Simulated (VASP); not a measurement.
MgO:

```
Mg O
1.0
     3.48638    0.00000    0.00000
    -1.74319    3.01929    0.00000
     0.00000    0.00000    4.17804
Mg O
2 2
Direct
  0.66667 0.33333 0.75000
  0.33333 0.66667 0.25000
  0.66667 0.33333 0.25000
  0.33333 0.66667 0.75000
```

Base run:

```yaml
Program: VASP 6.6.1
Functional: r2SCAN
Potentials_or_basis: VASP PAW PBE potentials, release 64 (Mg, O)
Cutoff: 660 eV
k_mesh: 6 × 6 × 4
Occupations: gaussian, width 0.01 eV
Spin: no spin polarisation
```

Its results: band gap on the k mesh 4.09 eV; pressure -0.9 GPa.

**Question.** The run is repeated on the same cell with these changes: functional from r2SCAN to PBEsol; cutoff from 660 eV to 600 eV. What comes out?

**Answer.** Band gap on the k mesh 3.31 eV; pressure 0.6 GPa.

Caveats: the PAW data sets were made with another functional, which shifts forces and pressure a little.

Wall-clock times with 4 atoms in the input: PBEsol single point, 19 s; r2SCAN single point, 96 s. They ran on one MPI rank of AMD EPYC 7R13 (Zen 3). This isn't a like-for-like benchmark. The hosts were shared with other jobs, which can slow a run.
